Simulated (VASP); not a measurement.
# Ni3Sn4: the relaxed cell at several levels

Which functional gives the lattice of Ni3Sn4 as experiment finds it, and is a dearer one worth its cost? The levels: LDA, PBEsol, r2SCAN, r2SCAN + rVV10 and optB86b-vdW. The start is a cell from a database of measured crystal structures.

Program: VASP 6.6.1. Level of theory: LDA, spin-polarised from a ferromagnetic start; plane waves and PAW (Ni, Sn_d), in the first sound run; inputs show where later runs differ. Results are calculated unless marked as measured.

Report form: the programs' logs are mostly left out.

## (1) The starting structure

Before any relaxation, the start is as follows. Symmetry: C2/m, No. 12, monoclinic system. Conventional cell: a = 12.214 Å, b = 4.060 Å, c = 5.219 Å, α = 90.00°, β = 105.00°, γ = 90.00°. Nearest to Ni lie 6 Sn at 2.54 to 2.61 Å and 2 Ni at 2.75 Å. Nearest to Ni lie 3 Ni at 2.65 to 2.75 Å and 7 Sn at 2.65 to 2.77 Å. Nearest to Sn lie 5 Ni at 2.54 to 2.68 Å. Nearest to Sn lie 5 Ni at 2.61 to 2.77 Å. Farther neighbours are not listed.

## (2) Relaxation with LDA

Properties are meant for the cell that this level of theory prefers, so cell and atoms are relaxed first (ISIF = 3) until forces and stress are small; EDIFFG sets the threshold. LDA, the lowest rung, knows the local density alone.

The input, INCAR:

```
SYSTEM = Ni3Sn4
PREC = Accurate
ENCUT = 520
EDIFF = 1E-06
NELM = 100
ISMEAR = -1
SIGMA = 0.05
LREAL = .FALSE.
ALGO = Normal
GGA = CA
NBANDS = 58
ISPIN = 2
MAGMOM = 1 1 1 0 0 0 0
LASPH = .TRUE.
LMAXMIX = 4
LORBIT = 11
LWAVE = .FALSE.
LCHARG = .FALSE.
KPAR = 8
IBRION = 2
NSW = 60
ISIF = 3
EDIFFG = -0.01
```

The input, POSCAR:

```
Ni3Sn4
1.0
    6.1070000000     -2.0300000000      0.0000000000
    6.1070000000      2.0300000000      0.0000000000
   -1.3507765964      0.0000000000      5.0411668874
Ni Sn
3 4
Direct
    0.0000000000      0.0000000000      0.0000000000
    0.2147000000      0.2147000000      0.3369000000
    0.7853000000      0.7853000000      0.6631000000
    0.1718000000      0.1718000000      0.8123000000
    0.8282000000      0.8282000000      0.1877000000
    0.4286000000      0.4286000000      0.6864000000
    0.5714000000      0.5714000000      0.3136000000
```

The input, KPOINTS:

```
Automatic mesh
0
Gamma
5 5 4
0 0 0
```

Potentials, in the order of the species: Ni and Sn_d (PBE family, release 64).

The run is started by

```console
> mpirun -np 8 vasp_std
```

Wall time 14 min (8 MPI ranks of Intel Xeon Platinum 8259CL at 2.50GHz (Skylake/Cascade Lake), shared host); peak memory 4.2 GiB.

The moments of the start collapse, so the state is non-magnetic; other starts or orders were not tried. The k-mesh is coarse for a metal. The PAW data sets were made with PBE, though LDA sets exist; this is a small mismatch. The run keeps the 4 symmetry operations of its start, so it cannot find a distortion of lower symmetry.

Step by step:

| step | energy less that of the first step (eV) | largest force (eV/Å) | pressure (GPa) | volume (Å³) |
| --- | --- | --- | --- | --- |
| 1 | 0.0000 | 0.1739 | -5.24 | 124.99 |
| 2 | -0.0268 | 0.1167 | 5.45 | 114.72 |
| 3 | -0.1012 | 0.0368 | 0.01 | 119.25 |
| 4 | -0.1011 | 0.0396 | -0.09 | 119.36 |
| 5 | -0.1020 | 0.0355 | -0.12 | 119.34 |
| 6 | -0.1026 | 0.0403 | -0.12 | 119.30 |
| 7 | -0.1028 | 0.0280 | 0.12 | 119.03 |
| 8 | -0.1028 | 0.0293 | 0.12 | 119.05 |
| 9 | -0.1030 | 0.0177 | 0.06 | 119.16 |
| 10 | -0.1030 | 0.0235 | -0.07 | 119.19 |
| 11 | -0.1030 | 0.0190 | 0.02 | 119.17 |
| 12 | -0.1031 | 0.0080 | -0.04 | 119.23 |

| cell as run | before | after | change |
| --- | --- | --- | --- |
| a (Å) | 6.436 | 6.323 | -1.7 % |
| b (Å) | 6.436 | 6.323 | -1.7 % |
| c (Å) | 5.219 | 5.153 | -1.3 % |
| α (°) | 104.22 | 104.57 | +0.3 % |
| β (°) | 104.22 | 104.57 | +0.3 % |
| γ (°) | 36.77 | 36.89 | +0.3 % |
| volume (Å³/atom) | 17.86 | 17.03 | -4.6 % |

The atoms that moved most (Å, as changes of fractional coordinates times the final cell):

| atom | dx | dy | dz | length |
| --- | --- | --- | --- | --- |
| Ni2 | 0.011 | 0.000 | -0.004 | 0.012 |
| Ni3 | -0.011 | 0.000 | 0.004 | 0.012 |
| Sn6 | -0.008 | 0.000 | -0.001 | 0.008 |
| Sn7 | 0.008 | 0.000 | 0.001 | 0.008 |
| Sn4 | -0.005 | 0.000 | -0.004 | 0.006 |
| Sn5 | 0.005 | 0.000 | 0.004 | 0.006 |

Final coordinates:

```
Ni Sn
1.0
     5.99839   -2.00049   -0.02382
     5.99839    2.00049   -0.02382
    -1.34646    0.00000    4.97353
Ni Sn
3 4
Direct
  0.00000 0.00000 0.00000
  0.21551 0.21551 0.33604
  0.78449 0.78449 0.66396
  0.17132 0.17132 0.81155
  0.82868 0.82868 0.18845
  0.42788 0.42788 0.68619
  0.57212 0.57212 0.31381
```

Numbers from this step:

```yaml
electrons: 86
bands: 58
irreducible_k_points: 33
symmetry_operations: 4
free_energy_toten: -39.93 eV
energy_at_zero_smearing: -39.92 eV
fermi_energy: 10.05 eV
pressure: -0.04418 GPa
metallic: yes
scf_cycles_over_all_ionic_steps: 103
```

The spin moment in the PAW sphere vanishes on all atoms.

It ends with a largest force of 0.008 eV/Å and a pressure of -0.04 GPa. The volume lies -4.6 % from that of the database's start, which holds the thermal and zero-point expansion of its experiment. LDA is known to overbind. The conventional cell has a = 11.997, b = 4.001 and c = 5.153 Å.

## (3) Relaxation with PBEsol

This step: PBEsol, spin-polarised from a ferromagnetic start; plane waves and PAW (Ni, Sn_d) (VASP 6.6.1).

PBEsol restores the gradient expansion of exchange and is tuned for the cells of solids.

INCAR: that of step 2 with these lines changed.

```diff
@@ -9,3 +9,3 @@
 ALGO = Normal
-GGA = CA
+GGA = PS
 NBANDS = 58
```

POSCAR is that of step 2.

KPOINTS is that of step 2.

The run is started by

```console
> mpirun -np 8 vasp_std
```

Wall time 16 min (8 MPI ranks); peak memory 4.9 GiB; 1.7 h of CPU time.

The PAW data sets were made with PBE, which is usual practice but a small mismatch for other functionals.

Relaxation path:

| step | energy less that of the first step (eV) | largest force (eV/Å) | pressure (GPa) | volume (Å³) |
| --- | --- | --- | --- | --- |
| 1 | 0.0000 | 0.0995 | -2.16 | 124.99 |
| 2 | -0.0086 | 0.0618 | 1.86 | 120.70 |
| 3 | -0.0184 | 0.0361 | 0.08 | 122.45 |
| 4 | -0.0184 | 0.0355 | 0.03 | 122.50 |
| 5 | -0.0194 | 0.0328 | -0.01 | 122.50 |
| 6 | -0.0200 | 0.0371 | -0.04 | 122.50 |
| 7 | -0.0202 | 0.0260 | 0.03 | 122.41 |
| 8 | -0.0203 | 0.0175 | 0.09 | 122.33 |
| 9 | -0.0204 | 0.0169 | -0.05 | 122.52 |
| 10 | -0.0204 | 0.0150 | 0.02 | 122.48 |
| 11 | -0.0204 | 0.0159 | -0.08 | 122.50 |
| 12 | -0.0204 | 0.0154 | -0.03 | 122.48 |
| 13 | -0.0204 | 0.0055 | -0.02 | 122.45 |

| cell as run | before | after | change |
| --- | --- | --- | --- |
| a (Å) | 6.436 | 6.374 | -1.0 % |
| b (Å) | 6.436 | 6.374 | -1.0 % |
| c (Å) | 5.219 | 5.202 | -0.3 % |
| α (°) | 104.22 | 104.67 | +0.4 % |
| β (°) | 104.22 | 104.67 | +0.4 % |
| γ (°) | 36.77 | 36.96 | +0.5 % |
| volume (Å³/atom) | 17.86 | 17.49 | -2.0 % |

The atoms that moved most (Å, as changes of fractional coordinates times the final cell):

| atom | dx | dy | dz | length |
| --- | --- | --- | --- | --- |
| Ni3 | -0.011 | 0.000 | 0.005 | 0.012 |
| Ni2 | 0.011 | 0.000 | -0.005 | 0.012 |
| Sn4 | -0.005 | 0.000 | -0.005 | 0.007 |
| Sn5 | 0.005 | 0.000 | 0.005 | 0.007 |
| Sn6 | -0.006 | 0.000 | 0.000 | 0.006 |
| Sn7 | 0.006 | 0.000 | 0.000 | 0.006 |

The relaxed structure:

```xyz
7
Lattice="6.0452 -2.0204 -0.0313 6.0452 2.0204 -0.0313 -1.3630 0.0000 5.0200" Properties=species:S:1:pos:R:3 pbc="T T T"
Ni    0.0000    0.0000    0.0000
Ni    2.1476    0.0000    1.6731
Ni    8.5797    0.0000    3.2843
Sn    0.9647    0.0000    4.0617
Sn    9.7627    0.0000    0.8956
Sn    4.2406    0.0000    3.4190
Sn    6.4868    0.0000    1.5384
```

This step gave:

| Item | Value |
| --- | --- |
| free energy (TOTEN) | -37.38 eV |
| energy at zero smearing | -37.36 eV |
| Fermi energy | 9.848 eV |
| pressure | -0.02268 GPa |
| SCF cycles over all ionic steps | 109 |

It ends at 17.49 Å³/atom, -2.0 % from the start, with -0.02 GPa left. The conventional cell has a = 12.091, b = 4.041 and c = 5.202 Å.

## (4) Relaxation with r2SCAN

This step: r2SCAN, spin-polarised from a ferromagnetic start; plane waves and PAW (Ni, Sn_d) (VASP 6.6.1).

r2SCAN adds the kinetic-energy density, costs more than a GGA and is run with LASPH.

INCAR: that of step 3 with these lines changed.

```diff
@@ -9,3 +9,4 @@
 ALGO = Normal
-GGA = PS
+METAGGA = R2SCAN
+LASPH = .TRUE.
 NBANDS = 58
@@ -13,3 +14,2 @@
 MAGMOM = 1 1 1 0 0 0 0
-LASPH = .TRUE.
 LMAXMIX = 4
```

POSCAR is that of step 3.

KPOINTS is that of step 3.

The run is started by

```console
> mpirun -np 8 vasp_std
```

Run time: 37 min. Hardware: 8 MPI ranks; peak memory 5.2 GiB.

The steps of the relaxation:

| step | energy less that of the first step (eV) | largest force (eV/Å) | pressure (GPa) | volume (Å³) |
| --- | --- | --- | --- | --- |
| 1 | 0.0000 | 0.0808 | -0.45 | 124.99 |
| 2 | -0.0015 | 0.0404 | 0.46 | 124.08 |
| 3 | -0.0017 | 0.0508 | 0.24 | 124.31 |
| 4 | -0.0027 | 0.0217 | 0.08 | 124.45 |
| 5 | -0.0028 | 0.0193 | -0.01 | 124.54 |
| 6 | -0.0028 | 0.0194 | 0.04 | 124.52 |
| 7 | -0.0029 | 0.0146 | -0.06 | 124.61 |
| 8 | -0.0029 | 0.0137 | -0.03 | 124.62 |
| 9 | -0.0029 | 0.0130 | -0.11 | 124.64 |
| 10 | -0.0029 | 0.0140 | -0.07 | 124.63 |
| 11 | -0.0029 | 0.0092 | -0.04 | 124.57 |

| cell as run | before | after | change |
| --- | --- | --- | --- |
| a (Å) | 6.436 | 6.416 | -0.3 % |
| b (Å) | 6.436 | 6.416 | -0.3 % |
| c (Å) | 5.219 | 5.215 | -0.1 % |
| α (°) | 104.22 | 104.46 | +0.2 % |
| β (°) | 104.22 | 104.46 | +0.2 % |
| γ (°) | 36.77 | 36.98 | +0.6 % |
| volume (Å³/atom) | 17.86 | 17.80 | -0.3 % |

Final coordinates:

```cif
data_structure
_symmetry_space_group_name_H-M 'P 1'
_symmetry_Int_Tables_number 1
_cell_length_a 6.4156
_cell_length_b 6.4156
_cell_length_c 5.2154
_cell_angle_alpha 104.457
_cell_angle_beta 104.457
_cell_angle_gamma 36.978
_cell_volume 124.57
loop_
_atom_site_label
_atom_site_type_symbol
_atom_site_fract_x
_atom_site_fract_y
_atom_site_fract_z
_atom_site_occupancy
Ni1 Ni 0.00000 0.00000 0.00000 1
Ni2 Ni 0.21507 0.21507 0.33643 1
Ni3 Ni 0.78493 0.78493 0.66357 1
Sn4 Sn 0.17221 0.17221 0.81287 1
Sn5 Sn 0.82779 0.82779 0.18713 1
Sn6 Sn 0.42794 0.42794 0.68514 1
Sn7 Sn 0.57206 0.57206 0.31486 1
```

It ends at 17.80 Å³/atom, -0.3 % from the start, with -0.04 GPa left. The conventional cell has a = 12.169, b = 4.069 and c = 5.215 Å.

## (5) Relaxation with r2SCAN + rVV10

This step: r2SCAN with rVV10, spin-polarised from a ferromagnetic start; plane waves and PAW (Ni, Sn_d) (VASP 6.6.1).

LUSE_VDW switches on a nonlocal correlation term for dispersion.

INCAR: that of step 4 with these lines changed.

```diff
@@ -10,2 +10,6 @@
 METAGGA = R2SCAN
+LUSE_VDW = .TRUE.
+IVDW_NL = 2
+BPARAM = 11.95
+CPARAM = 0.0093
 LASPH = .TRUE.
```

POSCAR is that of step 4.

KPOINTS is that of step 4.

The run is started by

```console
> mpirun -np 8 vasp_std
```

Run time: 49 min. Hardware: 8 MPI ranks.

The run was stopped at its time limit, by a STOPCAR file.

By then 7 ionic steps had been finished.

More ranks or a longer limit would be the way on, or going on from the last geometry.

## (6) Relaxation with optB86b-vdW

This step: optB86b-vdW, spin-polarised from a ferromagnetic start; plane waves and PAW (Ni, Sn_d) (VASP 6.6.1).

optB86b-vdW pairs nonlocal correlation with a less repulsive exchange of B86b form.

INCAR: that of step 5 with these lines changed.

```diff
@@ -9,7 +9,7 @@
 ALGO = Normal
-METAGGA = R2SCAN
+GGA = MK
+AGGAC = 0
 LUSE_VDW = .TRUE.
-IVDW_NL = 2
-BPARAM = 11.95
-CPARAM = 0.0093
+PARAM1 = 0.1234
+PARAM2 = 1
 LASPH = .TRUE.
```

POSCAR is that of step 5.

KPOINTS is that of step 5.

The run is started by

```console
> mpirun -np 8 vasp_std
```

Run time: 49 min. Hardware: 8 MPI ranks.

The run was stopped at its time limit, by a STOPCAR file.

By then 14 ionic steps had been finished.

More ranks or a longer limit would be the way on, or going on from the last geometry.

## (7) The cells as a table

This step: relaxed cells at several levels; plane waves and PAW (VASP 6.6.1).

This step runs nothing: it gathers the runs above.

Lengths are those of the conventional cell; cost is the wall time of each run, as given at its step, times its ranks, without the set-up around it. Results by level, by row:

| level | volume (Å³/atom) | change from the start (%) | a (Å) | b (Å) | c (Å) | largest site moment (μB) | cost (core minutes) |
| --- | --- | --- | --- | --- | --- | --- | --- |
| LDA | 17.03 | -4.6 | 12 | 4.001 | 5.153 | 0 | 111 |
| PBEsol | 17.49 | -2 | 12.09 | 4.041 | 5.202 | 0 | 130 |
| r2SCAN | 17.8 | -0.3 | 12.17 | 4.069 | 5.215 | 0 | 293 |

## (8) Results

```
volume, LDA    : 17.03 Å³/atom
volume, PBEsol : 17.49 Å³/atom
volume, r2SCAN : 17.80 Å³/atom
```

**Reading.** For Ni3Sn4 the levels give volumes between 17.03 Å³/atom (LDA) and 17.80 Å³/atom (r2SCAN), a spread of 4.5 %, while the cost of the finished runs spans a factor of 2.6. Against the volume of the start, a cell from experiment, r2SCAN comes nearest (-0.3 %) and LDA lies farthest (-4.6 %); thermal expansion is in that cell alone. Within 2 % of it: r2SCAN. The costs hold the number of ionic steps as well as the price of the functional. Against the listed lengths the levels give a from -1.8 % to -0.4 %, b from -1.5 % to +0.2 % and c from -1.3 % to -0.1 %. All runs lost the moments they were started with, so they describe a non-magnetic state; an order that doesn't fit this cell would change the volume. Within 0.02 Å all end in space group C2/m; the runs can't lower the symmetry of the start. The k-sampling is coarse for a metal, so the Fermi level, moments, pressures and the shape of the cell carry errors. Only the typed magnetic starts were tried, so the magnetic ground state may differ and with it the other results. Not obtained: r2SCAN + rVV10, because the run hit its time limit. Not obtained: optB86b-vdW, because the run hit its time limit. Each is a single relaxation on the plane waves of the start cell, so larger changes of volume carry a basis-set error that was not tested here. Zero-point and thermal expansion are not included.

[Lines on the potential files, build, host, timing and source positions are cut from VASP's logs without a mark.]

[Logs are printed without paths, hosts, clocks, repeated set-up lines and the standing remarks that a program may print on its own settings, such as how far it seeks lower states.]

[Hosts, paths, dates, database ids (printed as entryN), source tags and the programs' standing remarks are cut or masked in the printed files.]

[A measured line is paired with the nearest computed mode of its activity, which favours agreement.]

[In band tables of VASP the shares of atoms and orbitals are scaled to a sum of 1 inside the atoms' spheres.]
